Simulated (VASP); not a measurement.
# ScCu (Pm-3m) in VASP: single point with r2SCAN

Aim: the single point of ScCu with r2SCAN.

Everything below comes from runs of VASP 6.6.1. Logs are shortened: lines on timing, memory, paths and dates and some standing lists are left out, and cuts for length are marked.

## 1. The cell of the first run

It takes space group Pm-3m (No. 221, cubic). The conventional cell has a = 3.259 Å, b = 3.259 Å, c = 3.259 Å, α = 90.00°, β = 90.00°, γ = 90.00°. Sc (site symmetry m-3m) has 8 Cu at 2.82 Å and 6 Sc at 3.26 Å within 3.7 Å. Within 3.7 Å of Cu (site symmetry m-3m) lie 8 Sc at 2.82 Å and 6 Cu at 3.26 Å.

## 2. Single point, r2SCAN

File POSCAR:

```
ScCu
1.0
    3.2586030000      0.0000000000      0.0000000000
    0.0000000000      3.2586030000      0.0000000000
    0.0000000000      0.0000000000      3.2586030000
Sc Cu
1 1
Direct
    0.5000000000      0.5000000000      0.5000000000
    0.0000000000      0.0000000000      0.0000000000
```

File INCAR.step1:

```
ALGO = Normal ; EDIFF = 1E-4
ENCUT = 520 ; GGA = PE
ISMEAR = -1 ; LASPH = T
LCHARG = F ; LREAL = F
LWAVE = T ; NBANDS = 18
NELM = 60 ; PREC = Accurate
SIGMA = 0.1
```

File INCAR.step2:

```
ALGO = Normal ; EDIFF = 1E-6
ENCUT = 520 ; ISIF = 2
ISMEAR = -1 ; ISTART = 1
LASPH = T ; LCHARG = F
LMIXTAU = T ; LREAL = F
LWAVE = F ; METAGGA = R2SCAN
NBANDS = 18 ; NELM = 60
PREC = Accurate ; SIGMA = 0.1
```

File KPOINTS:

```
k-points
0
Gamma
  10 10 10
```

Potentials or basis: VASP PAW PBE potentials, release 64 (Sc_sv, Cu).

Run with:

```
$ cat potpaw_PBE.64/Sc_sv/POTCAR potpaw_PBE.64/Cu/POTCAR > POTCAR
$ cp INCAR.step1 INCAR
$ mpirun -np 1 vasp_std > vasp.out
$ cp INCAR.step2 INCAR
$ mpirun -np 1 vasp_std > vasp.out
```

OUTCAR:

```text
EDIFF = 1E-6
   ENCUT = 520
   ISIF = 2
   ISMEAR = -1
   ISTART = 1
   LASPH = T
   LREAL = F
   METAGGA = R2SCAN
   NELM = 60
   PREC = Accurate

 ion  position               nearest neighbor table
   1  0.500  0.500  0.500-   2 2.82   2 2.82   2 2.82   2 2.82   2 2.82   2 2.82   2 2.82   2 2.82

   2  0.000  0.000  0.000-   1 2.82   1 2.82   1 2.82   1 2.82   1 2.82   1 2.82   1 2.82   1 2.82

  LATTYP: Found a simple cubic cell.
 ALAT       =     3.2586030000

  Lattice vectors:

 A1 = (   3.2586030000,   0.0000000000,   0.0000000000)
 A2 = (   0.0000000000,   3.2586030000,   0.0000000000)
 A3 = (   0.0000000000,   0.0000000000,   3.2586030000)

Analysis of symmetry for initial positions (statically):
=====================================================================
 Subroutine PRICEL returns:
 Original cell was already a primitive cell.

 Routine SETGRP: Setting up the symmetry group for a
 simple cubic supercell.

 Subroutine GETGRP returns: Found 48 space group operations
 (whereof 48 operations were pure point group operations)
 out of a pool of 48 trial point group operations.

The static configuration has the point symmetry O_h .

Analysis of symmetry for dynamics (positions and initial velocities):
=====================================================================
 Subroutine PRICEL returns:
 Original cell was already a primitive cell.

 Routine SETGRP: Setting up the symmetry group for a
 simple cubic supercell.

 Subroutine GETGRP returns: Found 48 space group operations
 (whereof 48 operations were pure point group operations)
 out of a pool of 48 trial point group operations.

The dynamic configuration has the point symmetry O_h .

 Subroutine INISYM returns: Found 48 space group operations
 (whereof 48 operations are pure point group operations),
 and found     1 'primitive' translations

----------------------------------------------------------------------------------------

                                     Primitive cell

  volume of cell :      34.6015

  direct lattice vectors                    reciprocal lattice vectors
     3.258603000  0.000000000  0.000000000     0.306879973  0.000000000  0.000000000
     0.000000000  3.258603000  0.000000000     0.000000000  0.306879973  0.000000000
     0.000000000  0.000000000  3.258603000     0.000000000  0.000000000  0.306879973

  length of vectors
     3.258603000  3.258603000  3.258603000     0.306879973  0.306879973  0.306879973

  position of ions in fractional coordinates (direct lattice)
     0.500000000  0.500000000  0.500000000
     0.000000000  0.000000000  0.000000000

  ion indices of the primitive-cell ions
   primitive index   ion index
                 1           1
                 2           2

----------------------------------------------------------------------------------------

 KPOINTS: k-points

Automatic generation of k-mesh.
 Grid dimensions read from file:
 generate k-points for:   10   10   10

 Generating k-lattice:

  Cartesian coordinates                     Fractional coordinates (reciprocal lattice)
     0.030687997  0.000000000  0.000000000     0.100000000  0.000000000  0.000000000
     0.000000000  0.030687997  0.000000000     0.000000000  0.100000000  0.000000000
     0.000000000  0.000000000  0.030687997     0.000000000  0.000000000  0.100000000

  Length of vectors
     0.030687997  0.030687997  0.030687997

  Shift w.r.t. Gamma in fractional coordinates (k-lattice)
     0.000000000  0.000000000  0.000000000

 Subroutine IBZKPT returns following result:
 ===========================================

 Found     56 irreducible k-points:

 Following reciprocal coordinates:
            Coordinates               Weight
  0.000000  0.000000  0.000000      1.000000
  0.100000  0.000000  0.000000      6.000000
  0.200000  0.000000  0.000000      6.000000
  0.300000  0.000000  0.000000      6.000000
  0.400000  0.000000  0.000000      6.000000
  0.500000  0.000000  0.000000      3.000000
[... 16 lines left out ...]
  0.200000  0.100000  0.100000     24.000000
  0.300000  0.100000  0.100000     24.000000
 [... further k-points ...]
   k-points           NKPTS =     56   k-points in BZ     NKDIM =     56   number of bands    NBANDS=     18
   number of dos      NEDOS =    301   number of ions     NIONS =      2
   total plane-waves  NPLWV =  13824
   dimension x,y,z NGX =    24 NGY =   24 NGZ =   24
   dimension x,y,z NGXF=    48 NGYF=   48 NGZF=   48
   ions per type =               1   1
   NGX,Y,Z   is equivalent  to a cutoff of  12.24, 12.24, 12.24 a.u.
   NGXF,Y,Z  is equivalent  to a cutoff of  24.49, 24.49, 24.49 a.u.
 SYSTEM =  unknown system
   PREC   = accura    normal or accurate (medium, high low for compatibility)
   ISTART =      1    job   : 0-new  1-cont  2-samecut
   ICHARG =      0    charge: 1-file 2-atom 10-const
   ISPIN  =      1    spin polarized calculation?
   LNONCOLLINEAR =      F non collinear calculations
   LSORBIT =      F    spin-orbit coupling
   LASPH  =      T    aspherical Exc in radial PAW
   ENCUT  =  520.0 eV  38.22 Ry    6.18 a.u.   6.06  6.06  6.06*2*pi/ulx,y,z
   NELM   =     60;   NELMIN=  2; NELMDL=  0     # of ELM steps
   EDIFF  = 0.1E-05   stopping-criterion for ELM
   LREAL  =      F    real-space projection
   EDIFFG = 0.1E-04   stopping-criterion for IOM
   NSW    =      0    number of steps for IOM
   IBRION =     -1    ionic relax: 0-MD 1-quasi-New 2-CG
   NFREE  =      0    steps in history (QN), initial steepest desc. (CG)
   ISIF   =      2    stress and relaxation
   ISYM   =      2    0-nonsym 1-usesym 2-fastsym
   POTIM  = 0.5000    time-step for ionic-motion
   TEBEG  =    0.0;   TEEND  =   0.0 temperature during run
   PSTRESS=    0.0 pullay stress
   NELECT =      22.0000    total number of electrons
   NUPDOWN=      -1.0000    fix difference up-down
   EMIN   =  10.00;   EMAX   =-10.00  energy-range for DOS
   EFERMI =   0.00;   METHOD = LEGACY
   ISMEAR =    -1;   SIGMA  =   0.10  broadening in eV -4-tet -1-fermi 0-gaus
   EFERMI_NEDOS =   21; number of points for ismear=-14 and -15
   IALGO  =     38    algorithm
   IMIX   =      4    mixing-type and parameters
     AMIX     =   0.40;   BMIX     =  1.00
     AMIX_MAG =   1.60;   BMIX_MAG =  1.00
  volume/ion in A,a.u.               =      17.30       116.75
  Fermi-wavevector in a.u.,A,eV,Ry     =   1.407724  2.660213 26.962498  1.981688
  Thomas-Fermi vector in A             =   2.529954
   LORBIT       =      0    0 simple, 1 ext, 2 COOP (PROOUT), +10 PAW based schemes
   METAGGA = R2SCAN    functional components
   LHFCALC =     F    Hartree Fock is set to
   AEXX    =    0.0000 exact exchange contribution
   IVDW    =     0    specifies the selected vdW correction
   LEPSILON=     F    determine dielectric tensor
   LRPA    =     F    only Hartree local field effects (RPA)
 non-spin polarized calculation
  energy-cutoff  :      520.00
  volume of cell :       34.60
 maximum number of plane-waves:       952
   NGX = 13   NGY = 13   NGZ = 13

 number of electron      21.9999969 magnetization

 Free energy of the ion-electron system (eV)
  ---------------------------------------------------
  ext. energy  EPLUGINS =         0.00000000
  ---------------------------------------------------
  free energy    TOTEN  =       -22.75738528 eV

  energy without entropy =      -22.70869081  energy(sigma->0) =      -22.73303804

 E-fermi :   5.4525     XC(G=0): -11.9727

 val. band max:        5.4467172163   @ k =   0.4000   0.4000   0.1000
 cond. band min:       5.4720961087   @ k =   0.3000   0.3000   0.1000
 fundamental gap:      0.0253788924
 Fermi energy:         5.4524815062

 k-point     1 :       0.0000    0.0000    0.0000
  band No.  band energies     occupation
      1     -46.3864      2.00000
      2     -23.9305      2.00000
      3     -23.9305      2.00000
      4     -23.9305      2.00000
      5      -2.0179      2.00000
      6       1.4790      2.00000
[... 10 lines left out ...]
     17      12.5410      0.00000
     18      12.5410      0.00000

 k-point     2 :       0.1000    0.0000    0.0000
  band No.  band energies     occupation
      1     -46.3843      2.00000
      2     -23.9533      2.00000
      3     -23.9286      2.00000
      4     -23.9286      2.00000
      5      -1.8480      2.00000
      6       1.5152      2.00000
[... 10 lines left out ...]
     17      12.9800      0.00000
     18      12.9800      0.00000

 k-point     3 :       0.2000    0.0000    0.0000
  band No.  band energies     occupation
      1     -46.3789      2.00000
      2     -24.0125      2.00000
      3     -23.9236      2.00000
      4     -23.9236      2.00000
      5      -1.3528      2.00000
      6       1.6127      2.00000
[... 10 lines left out ...]
     17      14.0365      0.00000
     18      14.0365      0.00000

 k-point     4 :       0.3000    0.0000    0.0000
  band No.  band energies     occupation
      1     -46.3722      2.00000
      2     -24.0848      2.00000
      3     -23.9174      2.00000
      4     -23.9174      2.00000
      5      -0.5809      2.00000
      6       1.7390      2.00000
[... 375 lines left out ...]
      4     -23.9476      2.00000
      5      -1.5172      2.00000
      6       1.5948      2.00000
[... 10 lines left out ...]
     17      12.4657      0.00000
     18      12.7444      0.00000

 k-point    23 :       0.2000    0.1000    0.1000
  band No.  band energies     occupation
      1     -46.3749      2.00000
      2     -24.0078      2.00000
      3     -23.9448      2.00000
      4     -23.9424      2.00000
      5      -1.0411      2.00000
      6       1.6770      2.00000
[... 10 lines left out ...]
     17      13.4078      0.00000
     18      13.4184      0.00000

 k-point    24 :       0.3000    0.1000    0.1000
  band No.  band energies     occupation
      1     -46.3682      2.00000
      2     -24.0791      2.00000
      3     -23.9379      2.00000
      4     -23.9360      2.00000
      5      -0.3070      2.00000
      6       1.7838      2.00000
[... 10 lines left out ...]
     17      14.3902      0.00000
     18      14.5024      0.00000

 [... further k-points ...]

------------------------ aborting loop because EDIFF is reached ----------------------------------------

  FORCE on cell =-STRESS in cart. coord.  units (eV):
  Direction    XX          YY          ZZ          XY          YZ          ZX
  --------------------------------------------------------------------------------------
  -------------------------------------------------------------------------------------
  Total       -0.2754578     -0.2754578     -0.2754578      0.0000000      0.0000000      0.0000000
  in kB      -12.7547294    -12.7547294    -12.7547294      0.0000000      0.0000000      0.0000000
  external PRESSURE =     -12.7547294 kB  Pullay stress =       0.0000000 kB

 VOLUME and BASIS-vectors are now :
 -----------------------------------------------------------------------------
  energy-cutoff  :      520.00
  volume of cell :       34.60
      direct lattice vectors                 reciprocal lattice vectors
     3.258603000  0.000000000  0.000000000     0.306879973  0.000000000  0.000000000
     0.000000000  3.258603000  0.000000000     0.000000000  0.306879973  0.000000000
     0.000000000  0.000000000  3.258603000     0.000000000  0.000000000  0.306879973

 POSITION                                       TOTAL-FORCE (eV/Angst)
 -----------------------------------------------------------------------------------
      1.62930      1.62930      1.62930         0.000000      0.000000      0.000000
      0.00000      0.00000      0.00000         0.000000      0.000000      0.000000
 -----------------------------------------------------------------------------------
    total drift:                                0.000000      0.000000     -0.000000

  FREE ENERGIE OF THE ION-ELECTRON SYSTEM (eV)
  ---------------------------------------------------
  free  energy   TOTEN  =       -22.7573852796 eV

  energy  without entropy=      -22.7086908066  energy(sigma->0) =      -22.73303804
```

Run time: 67 s. Hardware: 1 thread of Intel Xeon Platinum 8375C at 2.90GHz (Ice Lake), shared host; peak memory 0.17 GiB.

What came out:

```
Free energy            : -22.7574 eV
Pressure               : -1.3 GPa
Band gap on the k mesh : zero (band 11 reaches 6.16 eV, above the bottom of band 12 at 3.94 eV)
```

Caveat: the PAW data sets were made with another functional, which shifts forces and pressure a little.
